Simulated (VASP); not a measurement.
# VPt3: the relaxed cell at several levels, part 2 of 3

How close do the usual functionals, with and without dispersion, come to the cell of VPt3? The start is a cell from a database of measured crystal structures.

VASP 6.6.1, plane waves and PAW; the level of theory is named at each step.

Still holding for the runs below: The cell holds one magnetic atom, so no antiferromagnetic order fits into it. The k-mesh is coarse for a metal.

So far. Step 2 (Relaxation with PBEsol): It ends with forces that vanish by symmetry and a pressure of 0.03 GPa. The volume lies -0.8 % from that of the database's start, which holds the thermal and zero-point expansion of its experiment. The conventional cell has a = 3.868 Å. The largest moment is 1.37 μB.

**3. Relaxation with LDA**

This step: LDA, spin-polarised from a ferromagnetic start (one magnetic atom a cell); plane waves and PAW (V_sv, Pt) (VASP 6.6.1).

LDA, the lowest rung, knows the local density alone.

INCAR

```
SYSTEM = VPt3
PREC = Accurate
ENCUT = 520
EDIFF = 1E-06
NELM = 100
ISMEAR = -1
SIGMA = 0.05
LREAL = .FALSE.
ALGO = Normal
GGA = CA
NBANDS = 31
ISPIN = 2
MAGMOM = 2 0 0 0
LASPH = .TRUE.
LMAXMIX = 4
LORBIT = 11
LWAVE = .FALSE.
LCHARG = .FALSE.
KPAR = 2
IBRION = 2
NSW = 60
ISIF = 3
EDIFFG = -0.01
```

POSCAR

```
VPt3
1.0
    3.8790000000      0.0000000000      0.0000000000
    0.0000000000      3.8790000000      0.0000000000
    0.0000000000      0.0000000000      3.8790000000
V Pt
1 3
Direct
    0.0000000000      0.0000000000      0.0000000000
    0.0000000000      0.5000000000      0.5000000000
    0.5000000000      0.0000000000      0.5000000000
    0.5000000000      0.5000000000      0.0000000000
```

KPOINTS

```
Automatic mesh
0
Gamma
6 6 6
0 0 0
```

The projector-augmented-wave data sets are V_sv and Pt (PBE family, release 64).

Launch:

```
$ mpirun -np 2 vasp_std
```

Output:

```text
[banner, memory and clock lines left out]
running    2 mpi-ranks, on    1 nodes
 distrk:  each k-point on    1 cores,    2 groups
 distr:  one band on    1 cores,    1 groups

 POSCAR found type information on POSCAR V Pt
 POSCAR found :  2 types and       4 ions
 [... a notice as in an earlier step ...]

 LDA part: xc-table for (Slater(with rela. corr.)+CA(PZ))
 , standard interpolation
 POSCAR, INCAR and KPOINTS ok, starting setup
 FFT: planning ... GRIDC
 FFT: planning ... GRID_SOFT
 FFT: planning ... GRID
 WAVECAR not read
 entering main loop
       N       E                     dE             d eps       ncg     rms          rms(c)
DAV:   1     0.346373476898E+03    0.34637E+03   -0.21596E+04  2480   0.142E+03
DAV:   2    -0.262572060544E+02   -0.37263E+03   -0.35416E+03  2648   0.377E+02
DAV:   3    -0.377094035468E+02   -0.11452E+02   -0.11195E+02  2858   0.711E+01
DAV:   4    -0.378247478722E+02   -0.11534E+00   -0.11527E+00  2732   0.705E+00
DAV:   5    -0.378266186088E+02   -0.18707E-02   -0.18706E-02  2865   0.971E-01    0.301E+01
DAV:   6    -0.395292071627E+02   -0.17026E+01   -0.33371E+01  2515   0.349E+01    0.267E+01
DAV:   7    -0.359240014932E+02    0.36052E+01   -0.41376E+01  2728   0.514E+01    0.158E+01
DAV:   8    -0.344666989389E+02    0.14573E+01   -0.14709E+00  2522   0.933E+00    0.672E+00
DAV:   9    -0.342249288992E+02    0.24177E+00   -0.66073E-01  2770   0.430E+00    0.285E+00
DAV:  10    -0.342894549918E+02   -0.64526E-01   -0.99198E-02  2759   0.151E+00    0.235E+00
DAV:  11    -0.342870723214E+02    0.23827E-02   -0.10202E-01  2628   0.166E+00    0.584E-01
DAV:  12    -0.342877299442E+02   -0.65762E-03   -0.24079E-03  2683   0.316E-01    0.408E-01
DAV:  13    -0.342878634810E+02   -0.13354E-03   -0.56855E-04  2727   0.156E-01    0.248E-01
DAV:  14    -0.342876051095E+02    0.25837E-03   -0.13853E-03  2670   0.221E-01    0.568E-02
DAV:  15    -0.342876234684E+02   -0.18359E-04   -0.38706E-05  2676   0.414E-02    0.455E-02
DAV:  16    -0.342876103429E+02    0.13126E-04   -0.24587E-05  2593   0.306E-02    0.108E-02
DAV:  17    -0.342876096662E+02    0.67667E-06   -0.15935E-06  1583   0.700E-03
   1 F= -.34287610E+02 E0= -.34267328E+02  d E =-.342876E+02  mag=     1.2608
 curvature:   0.00 expect dE= 0.000E+00 dE for cont linesearch  0.000E+00
 trial: gam= 0.00000 g(F)=  0.000E+00 g(S)=  0.190E+00 ort = 0.000E+00 (trialstep = 0.100E+01)
 search vector abs. value=  0.190E+00
 bond charge predicted
       N       E                     dE             d eps       ncg     rms          rms(c)
DAV:   1    -0.373356046947E+02   -0.30480E+01   -0.66464E+01  2515   0.683E+01    0.187E+01
DAV:   2    -0.349564165864E+02    0.23792E+01   -0.98587E+00  2515   0.264E+01    0.960E+00
DAV:   3    -0.354641092693E+02   -0.50769E+00   -0.15820E+01  2620   0.254E+01    0.117E+01
DAV:   4    -0.341710604955E+02    0.12930E+01   -0.15978E+00  2529   0.109E+01    0.349E+00
DAV:   5    -0.341171560910E+02    0.53904E-01   -0.54108E-01  2673   0.396E+00    0.188E+00
DAV:   6    -0.341094782370E+02    0.76779E-02   -0.33865E-02  2564   0.134E+00    0.936E-01
DAV:   7    -0.341038996547E+02    0.55786E-02   -0.14808E-02  2672   0.725E-01    0.244E-01
DAV:   8    -0.341054882037E+02   -0.15885E-02   -0.26356E-03  2557   0.358E-01    0.363E-01
DAV:   9    -0.341045699473E+02    0.91826E-03   -0.31824E-03  2623   0.349E-01    0.465E-02
DAV:  10    -0.341045853890E+02   -0.15442E-04   -0.47274E-05  2655   0.413E-02    0.184E-02
DAV:  11    -0.341045874939E+02   -0.21049E-05   -0.30928E-06  1966   0.951E-03    0.120E-02
DAV:  12    -0.341045869198E+02    0.57414E-06   -0.35893E-06  1717   0.120E-02
   2 F= -.34104587E+02 E0= -.34086054E+02  d E =0.183023E+00  mag=     1.2315
[...]
3 F= -.34313871E+02 E0= -.34293960E+02  d E =-.262611E-01  mag=     1.2576
 curvature:  -0.12 expect dE=-0.145E-04 dE for cont linesearch -0.145E-04
 ZBRENT: interpolating
 opt :   0.2724  next Energy=   -34.313885 (dE=-0.263E-01)
 bond charge predicted
       N       E                     dE             d eps       ncg     rms          rms(c)
DAV:   1    -0.343140060618E+02   -0.13503E-03   -0.23477E-03  2508   0.411E-01    0.103E-01
DAV:   2    -0.343139699266E+02    0.36135E-04   -0.60428E-04  2522   0.202E-01    0.106E-01
DAV:   3    -0.343139126676E+02    0.57259E-04   -0.58458E-04  2536   0.154E-01    0.699E-02
DAV:   4    -0.343138848764E+02    0.27791E-04   -0.79751E-05  2522   0.670E-02    0.119E-02
DAV:   5    -0.343138848234E+02    0.52942E-07   -0.99470E-07  1660   0.815E-03
   4 F= -.34313885E+02 E0= -.34293983E+02  d E =-.262752E-01  mag=     1.2576
 curvature:  -0.12 expect dE=-0.225E-06 dE for cont linesearch -0.225E-06
 trial: gam=-0.00315 g(F)=  0.314E-65 g(S)=  0.190E-05 ort = 0.601E-03 (trialstep = 0.854E+00)
 search vector abs. value=  0.119E-09
 reached required accuracy - stopping structural energy minimisation
```

Run time: 59 s. Hardware: 2 MPI ranks of Intel Xeon 6975P-C (Granite Rapids), shared host; peak memory 0.37 GiB.

From OUTCAR (step 3):

```text
The static configuration has the point symmetry O_h .

 Found     20 irreducible k-points:

   NELECT =      43.0000    total number of electrons

 E-fermi :  11.6690

 spin component 1
 k-point     1 :       0.0000    0.0000    0.0000
  band No.  band energies     occupation
    ...
     13       8.0560      1.00000
     14       8.0560      1.00000
     15      10.1110      1.00000
     16      10.1110      1.00000
     17      11.4441      0.98900
     18      11.9845      0.00182
     19      11.9845      0.00182
     20      11.9845      0.00182
     21      12.5001      0.00000
     22      12.5001      0.00000
    ...

 k-point     2 :       0.1667    0.0000    0.0000
  band No.  band energies     occupation
    ...
     15       9.7833      1.00000
     16      10.1714      1.00000
     17      10.5560      1.00000
     18      10.5560      1.00000
     19      11.0772      0.99999
     20      11.6787      0.45209
     21      11.9855      0.00178
     22      12.3357      0.00000
     23      12.3357      0.00000
     24      12.3414      0.00000
    ...

 k-point     3 :       0.3333    0.0000    0.0000
  band No.  band energies     occupation
    ...
     18       9.4200      1.00000
     19       9.9441      1.00000
     20      10.4404      1.00000
     21      11.4739      0.98021
     22      11.4739      0.98021
     23      11.7166      0.27849
     24      11.9875      0.00171
     25      12.0496      0.00049
     26      13.0691      0.00000
     27      17.6536      0.00000
    ...

 k-point     4 :       0.5000    0.0000    0.0000
  band No.  band energies     occupation
    ...
     19       9.2285      1.00000
     20      10.4993      1.00000
     21      10.9861      1.00000
     22      10.9861      1.00000
     23      11.3990      0.99550
     24      11.9001      0.00974
     25      11.9885      0.00168
     26      13.0675      0.00000
     27      19.0503      0.00000
     28      19.5695      0.00000
    ...

  Total       -0.0072458     -0.0072458     -0.0072458      0.0000000      0.0000000     -0.0000000
  in kB       -0.2034672     -0.2034672     -0.2034672      0.0000000      0.0000000     -0.0000000
  external PRESSURE =      -0.2034672 kB  Pullay stress =       0.0000000 kB

  energy-cutoff  :      520.00
  volume of cell :       57.06
      direct lattice vectors                 reciprocal lattice vectors
     3.849765862  0.000000000 -0.000000000     0.259756057  0.000000000 -0.000000000
    -0.000000000  3.849765862 -0.000000000    -0.000000000  0.259756057 -0.000000000
     0.000000000  0.000000000  3.849765862     0.000000000  0.000000000  0.259756057

 POSITION                                       TOTAL-FORCE (eV/Angst)
 -----------------------------------------------------------------------------------
      0.00000      0.00000      0.00000         0.000000      0.000000      0.000000
      0.00000      1.92488      1.92488        -0.000000     -0.000000      0.000000
      1.92488      0.00000      1.92488         0.000000      0.000000      0.000000
      1.92488      1.92488     -0.00000         0.000000     -0.000000      0.000000
 -----------------------------------------------------------------------------------
    total drift:                                0.000000      0.000000     -0.000000

  FREE ENERGIE OF THE ION-ELECTRON SYSTEM (eV)
  ---------------------------------------------------
  free  energy   TOTEN  =       -34.3138848234 eV

  energy  without entropy=      -34.2740805285  energy(sigma->0) =      -34.29398268

 total charge
# of ion       s       p       d       tot
------------------------------------------
    1        2.268   6.201   2.997  11.466
    2        0.705   0.708   8.073   9.485
    3        0.705   0.708   8.073   9.485
    4        0.705   0.708   8.073   9.485
--------------------------------------------------
tot          4.383   8.324  27.216  39.922

 magnetization (x)
# of ion       s       p       d       tot
------------------------------------------
    1        0.009   0.012   1.229   1.250
    2       -0.004   0.002  -0.030  -0.032
    3       -0.004   0.002  -0.030  -0.032
    4       -0.004   0.002  -0.030  -0.032
--------------------------------------------------
tot         -0.004   0.019   1.139   1.154

[... 8 parts as in an earlier step ...]

[... 9 further parts left out ...]
```

CONTCAR:

```
VPt3
   1.00000000000000
     3.8497658615190957    0.0000000000000000   -0.0000000000000000
    -0.0000000000000000    3.8497658615190957   -0.0000000000000000
     0.0000000000000000    0.0000000000000000    3.8497658615190957
  V               Pt
     1     3
Direct
     0.0000000000000000    0.0000000000000000    0.0000000000000000
     0.0000000000000000    0.5000000000000000    0.5000000000000000
     0.5000000000000000    0.0000000000000000    0.5000000000000000
     0.5000000000000000    0.5000000000000000    0.0000000000000000
```

The PAW data sets were made with PBE, though LDA sets exist; this is a small mismatch.

The steps of the relaxation:

```csv
step,energy less that of the first step (eV),largest force (eV/Å),pressure (GPa),volume (Å³)
1,0.0000,0.0000,-6.30,58.37
2,0.1830,0.0000,20.99,53.65
3,-0.0263,0.0000,-0.16,57.08
4,-0.0263,0.0000,-0.02,57.06
```

```csv
"conventional cell, symmetrised",before,after,change
a (Å),3.879,3.850,-0.8 %
b (Å),3.879,3.850,-0.8 %
c (Å),3.879,3.850,-0.8 %
volume (Å³/atom),14.59,14.26,-2.2 %
```

Final coordinates:

```cif
data_structure
_symmetry_space_group_name_H-M 'P 1'
_symmetry_Int_Tables_number 1
_cell_length_a 3.8498
_cell_length_b 3.8498
_cell_length_c 3.8498
_cell_angle_alpha 90.000
_cell_angle_beta 90.000
_cell_angle_gamma 90.000
_cell_volume 57.06
loop_
_atom_site_label
_atom_site_type_symbol
_atom_site_fract_x
_atom_site_fract_y
_atom_site_fract_z
_atom_site_occupancy
V1 V 0.00000 0.00000 0.00000 1
Pt2 Pt 0.00000 0.50000 0.50000 1
Pt3 Pt 0.50000 0.00000 0.50000 1
Pt4 Pt 0.50000 0.50000 0.00000 1
```

This step gave:

```yaml
free_energy_toten: -34.31 eV
energy_at_zero_smearing: -34.29 eV
fermi_energy: 11.67 eV
pressure: -0.02035 GPa
moment_of_the_cell_from_the_last_line_of_the_log: 1.258 μB
scf_cycles_over_all_ionic_steps: 45
```

Spin moment in the PAW sphere by atom:

```csv
atom,spin moment in the PAW sphere (μB)
V1,1.25
Pt2,-0.03
Pt3,-0.03
Pt4,-0.03
```

It ends at 14.26 Å³/atom, -2.2 % from the start, with -0.02 GPa left. The conventional cell has a = 3.850 Å. The largest moment is 1.25 μB.

**4. Relaxation with PBE**

This step: PBE, spin-polarised from a ferromagnetic start (one magnetic atom a cell); plane waves and PAW (V_sv, Pt) (VASP 6.6.1).

PBE, the usual starting point, adds the gradient of the density.

Edit INCAR of step 3 so:

```diff
@@ -9,3 +9,3 @@
 ALGO = Normal
-GGA = CA
+GGA = PE
 NBANDS = 31
```

POSCAR is that of step 3.

KPOINTS is that of step 3.

Launch:

```
$ mpirun -np 2 vasp_std
```

Output:

```text
[banner, memory and clock lines left out]
running    2 mpi-ranks, on    1 nodes
[...]
LDA part: xc-table for (Slater+PW92), standard interpolation
 POSCAR, INCAR and KPOINTS ok, starting setup
[...]
entering main loop
       N       E                     dE             d eps       ncg     rms          rms(c)
DAV:   1     0.351803235949E+03    0.35180E+03   -0.21666E+04  2480   0.142E+03
DAV:   2    -0.203726692128E+02   -0.37218E+03   -0.35360E+03  2648   0.377E+02
DAV:   3    -0.317891339926E+02   -0.11416E+02   -0.11148E+02  2851   0.711E+01
DAV:   4    -0.319025373854E+02   -0.11340E+00   -0.11333E+00  2739   0.704E+00
[...]
DAV:  16    -0.290362721631E+02    0.54502E-05   -0.77744E-05  2673   0.530E-02    0.208E-02
DAV:  17    -0.290362742800E+02   -0.21169E-05   -0.94497E-06  2347   0.176E-02    0.113E-02
DAV:  18    -0.290362738965E+02    0.38353E-06   -0.12807E-06  1462   0.830E-03
   1 F= -.29036274E+02 E0= -.29016502E+02  d E =-.290363E+02  mag=     1.2766
[... from here on, the cycles between the ionic steps are left out ...]
   2 F= -.28872816E+02 E0= -.28850040E+02  d E =0.163458E+00  mag=     1.3558
   3 F= -.29076898E+02 E0= -.29056273E+02  d E =-.406246E-01  mag=     1.2808
   4 F= -.29076924E+02 E0= -.29056327E+02  d E =-.406500E-01  mag=     1.2804
[...]
reached required accuracy - stopping structural energy minimisation
```

The job ended after 65 s (2 MPI ranks; peak memory 0.43 GiB).

From OUTCAR (step 4):

```text
  Total        0.0086062      0.0086062      0.0086062     -0.0000000      0.0000000     -0.0000000
  in kB        0.2294058      0.2294058      0.2294058     -0.0000000      0.0000000     -0.0000000
  external PRESSURE =       0.2294058 kB  Pullay stress =       0.0000000 kB

 POSITION                                       TOTAL-FORCE (eV/Angst)
 -----------------------------------------------------------------------------------
      0.00000      0.00000      0.00000         0.000000     -0.000000      0.000000
      0.00000      1.95859      1.95859        -0.000000      0.000000      0.000000
      1.95859     -0.00000      1.95859         0.000000     -0.000000      0.000000
      1.95859      1.95859     -0.00000         0.000000      0.000000      0.000000
 -----------------------------------------------------------------------------------
    total drift:                                0.000000      0.000000     -0.000000

  FREE ENERGIE OF THE ION-ELECTRON SYSTEM (eV)
  ---------------------------------------------------
  free  energy   TOTEN  =       -29.0769239222 eV

  energy  without entropy=      -29.0357307542  energy(sigma->0) =      -29.05632734

 magnetization (x)
# of ion       s       p       d       tot
------------------------------------------
    1        0.015   0.016   1.413   1.444
    2       -0.008  -0.002  -0.086  -0.096
    3       -0.008  -0.002  -0.086  -0.096
    4       -0.008  -0.002  -0.086  -0.096
--------------------------------------------------
tot         -0.010   0.012   1.154   1.156

[... 2 parts as in an earlier step ...]

[... 2 further parts left out ...]
[key lines of the parts left out:]
E-fermi :  10.9630
```

The steps of the relaxation:

```csv
step,energy less that of the first step (eV),largest force (eV/Å),pressure (GPa),volume (Å³)
1,0.0000,0.0000,7.69,58.37
2,0.1635,0.0000,-13.85,64.49
3,-0.0406,0.0000,-0.24,60.16
4,-0.0407,0.0000,0.02,60.11
```

```csv
"conventional cell, symmetrised",before,after,change
a (Å),3.879,3.917,+1.0 %
b (Å),3.879,3.917,+1.0 %
c (Å),3.879,3.917,+1.0 %
volume (Å³/atom),14.59,15.03,+3.0 %
```

The relaxed structure:

```xyz
4
Lattice="3.9172 0.0000 0.0000 0.0000 3.9172 0.0000 0.0000 0.0000 3.9172" Properties=species:S:1:pos:R:3 pbc="T T T"
V     0.0000    0.0000    0.0000
Pt    0.0000    1.9586    1.9586
Pt    1.9586    0.0000    1.9586
Pt    1.9586    1.9586    0.0000
```

Spin moment in the PAW sphere by atom:

```csv
atom,spin moment in the PAW sphere (μB)
V1,1.44
Pt2,-0.10
Pt3,-0.10
Pt4,-0.10
```

It ends at 15.03 Å³/atom, +3.0 % from the start, with 0.02 GPa left. The conventional cell has a = 3.917 Å. The largest moment is 1.44 μB.

(Part 2 of 3 ends here.)

[Lines on the potential files, build, host, timing and source positions are cut from VASP's logs without a mark.]

[Logs are printed without paths, hosts, clocks, repeated set-up lines and the standing remarks that a program may print on its own settings, such as how far it seeks lower states.]

[Hosts, paths, dates, database ids (printed as entryN), source tags and the programs' standing remarks are cut or masked in the printed files.]

[A measured line is paired with the nearest computed mode of its activity, which favours agreement.]

[In band tables of VASP the shares of atoms and orbitals are scaled to a sum of 1 inside the atoms' spheres.]
